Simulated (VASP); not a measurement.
## VASP 6.6.1 run: Na₂Te

INCAR

```
IBRION = -1
ISIF = 2
SIGMA = 0.02
LCHARG = .FALSE.
NELM = 120
NSW = 0
LREAL = .FALSE.
ISMEAR = -1
GGA = PE
LASPH = .TRUE.
PREC = Accurate
LWAVE = .FALSE.
ENCUT = 520
EDIFF = 1E-6
NBANDS = 17
```

KPOINTS

```
KPOINTS created by Atomic Simulation Environment
0
Gamma
6 6 6
0 0 0
```

POSCAR

```
Na Te
 1.0000000000000000
     0.0000000000000000    3.7784522005999999    3.7784522005999999
     3.7784522005999999    0.0000000000000000    3.7784522005999999
     3.7784522005999999    3.7784522005999999    0.0000000000000000
 Na  Te
   2   1
Cartesian
  1.8892261002999997  1.8892261002999997  1.8892261002999997
  5.6676783008999987  5.6676783008999987  5.6676783008999987
  0.0000000000000000  0.0000000000000000  0.0000000000000000
```

The recommended PBE PAW datasets give the neutral cell 20 valence electrons.

Command

```
mpirun -np 1 vasp_std
```

OSZICAR

```
N       E                     dE             d eps       ncg     rms          rms(c)
DAV:   1     0.132813340555E+03    0.13281E+03   -0.96719E+03   544   0.106E+03
DAV:   2    -0.285611278333E+00   -0.13310E+03   -0.12951E+03   578   0.280E+02
DAV:   3    -0.874789395021E+01   -0.84623E+01   -0.84330E+01   719   0.782E+01
DAV:   4    -0.889516921504E+01   -0.14728E+00   -0.14722E+00   623   0.109E+01
DAV:   5    -0.890012771351E+01   -0.49585E-02   -0.49584E-02   793   0.189E+00    0.247E+00
DAV:   6    -0.856690148379E+01    0.33323E+00   -0.48047E-01   626   0.275E+00    0.150E+00
DAV:   7    -0.852200457282E+01    0.44897E-01   -0.26485E-01   633   0.172E+00    0.939E-01
DAV:   8    -0.853448031135E+01   -0.12476E-01   -0.21720E-02   563   0.943E-01    0.290E-01
DAV:   9    -0.853377390134E+01    0.70641E-03   -0.13164E-03   660   0.269E-01    0.127E-01
DAV:  10    -0.853446227640E+01   -0.68838E-03   -0.14857E-03   563   0.190E-01    0.677E-02
DAV:  11    -0.853449574096E+01   -0.33465E-04   -0.15612E-04   565   0.788E-02    0.185E-02
DAV:  12    -0.853451121277E+01   -0.15472E-04   -0.32516E-05   582   0.233E-02    0.350E-03
DAV:  13    -0.853451058347E+01    0.62930E-06   -0.24968E-06   689   0.632E-03
   1 F= -.85345106E+01 E0= -.85345106E+01  d E =-.306745E-11
```

From OUTCAR

```
k-points           NKPTS =     16   k-points in BZ     NKDIM =     16   number of bands    NBANDS=     17

   NELECT =      20.0000    total number of electrons

   dimension x,y,z NGX =    40 NGY =   40 NGZ =   40
   dimension x,y,z NGXF=    80 NGYF=   80 NGZF=   80

  energy-cutoff  :      520.00
  volume of cell :      107.89
      direct lattice vectors                 reciprocal lattice vectors
     0.000000000  3.778452201  3.778452201    -0.132329317  0.132329317  0.132329317
     3.778452201  0.000000000  3.778452201     0.132329317 -0.132329317  0.132329317
     3.778452201  3.778452201  0.000000000     0.132329317  0.132329317 -0.132329317

 k-points in reciprocal lattice and weights: KPOINTS created by Atomic Simulation Env
   0.00000000  0.00000000  0.00000000       0.005
   0.16666667  0.00000000  0.00000000       0.037
   0.33333333  0.00000000  0.00000000       0.037
   0.50000000  0.00000000  0.00000000       0.019
   0.16666667  0.16666667  0.00000000       0.028
   0.33333333  0.16666667  0.00000000       0.111
   0.50000000  0.16666667  0.00000000       0.111
  -0.33333333  0.16666667  0.00000000       0.111
   ...

 E-fermi :   0.7107

 k-point     1 :       0.0000    0.0000    0.0000
  band No.  band energies     occupation
      1     -22.9344      2.00000
      2     -22.9344      2.00000
      3     -22.9344      2.00000
      4     -22.9215      2.00000
      5     -22.9215      2.00000
      6     -22.9215      2.00000
      7      -8.7527      2.00000
      8       0.2557      2.00000
      9       0.2557      2.00000
     10       0.2557      2.00000
     11       2.0607      0.00000
     12       5.7574      0.00000
     13       5.7574      0.00000
     14       5.7574      0.00000
     15       7.5927      0.00000
     16       7.5927      0.00000
     17       8.5220      0.00000

 k-point     2 :       0.1667    0.0000    0.0000
  band No.  band energies     occupation
      1     -22.9337      2.00000
      2     -22.9336      2.00000
      3     -22.9336      2.00000
      4     -22.9226      2.00000
      5     -22.9224      2.00000
      6     -22.9224      2.00000
      7      -8.7123      2.00000
      8      -0.3357      2.00000
      9       0.2091      2.00000
     10       0.2091      2.00000
     11       2.7452      0.00000
     12       5.4968      0.00000
     13       5.9120      0.00000
     14       5.9120      0.00000
     15       7.1025      0.00000
     16       7.1025      0.00000
     17       8.1798      0.00000

 k-point     3 :       0.3333    0.0000    0.0000
  band No.  band energies     occupation
      1     -22.9318      2.00000
      2     -22.9313      2.00000
      3     -22.9313      2.00000
      4     -22.9254      2.00000
      5     -22.9248      2.00000
      6     -22.9248      2.00000
      7      -8.6283      2.00000
      8      -1.0570      2.00000
      9       0.1223      2.00000
     10       0.1223      2.00000
     11       3.3783      0.00000
     12       5.6608      0.00000
     13       5.7523      0.00000
     14       5.7523      0.00000
     15       7.6398      0.00000
     16       7.6398      0.00000
     17       7.7454      0.00000

 ...

  Total       -0.9554484     -0.9554484     -0.9554484     -0.0000000     -0.0000000      0.0000000
  in kB      -14.1888122    -14.1888122    -14.1888122     -0.0000000     -0.0000000      0.0000000
  external PRESSURE =     -14.1888122 kB  Pullay stress =       0.0000000 kB

 POSITION                                       TOTAL-FORCE (eV/Angst)
 -----------------------------------------------------------------------------------
      1.88923      1.88923      1.88923        -0.000000     -0.000000      0.000000
      5.66768      5.66768      5.66768         0.000000      0.000000     -0.000000
      0.00000      0.00000      0.00000         0.000000      0.000000      0.000000
 -----------------------------------------------------------------------------------
    total drift:                                0.000000     -0.000000      0.000000

  FREE ENERGIE OF THE ION-ELECTRON SYSTEM (eV)
  ---------------------------------------------------
  free  energy   TOTEN  =        -8.5345105835 eV

  energy  without entropy=       -8.5345105835  energy(sigma->0) =       -8.53451058
```

It converged. Results: gap between bands v and c on the k mesh 1.81 eV; least direct gap on the k mesh 1.81 eV; pressure -1.4 GPa. Band v is the last that the valence electrons fill when counted band by band, and c is the next.

On sound settings PBE gives a gap of 1.80 eV on its mesh and a pressure of -1.4 GPa for the intended cell.

The run took about 21 s on one core of a shared host (Intel Xeon Platinum 8488C) and held 0.23 GiB at most.
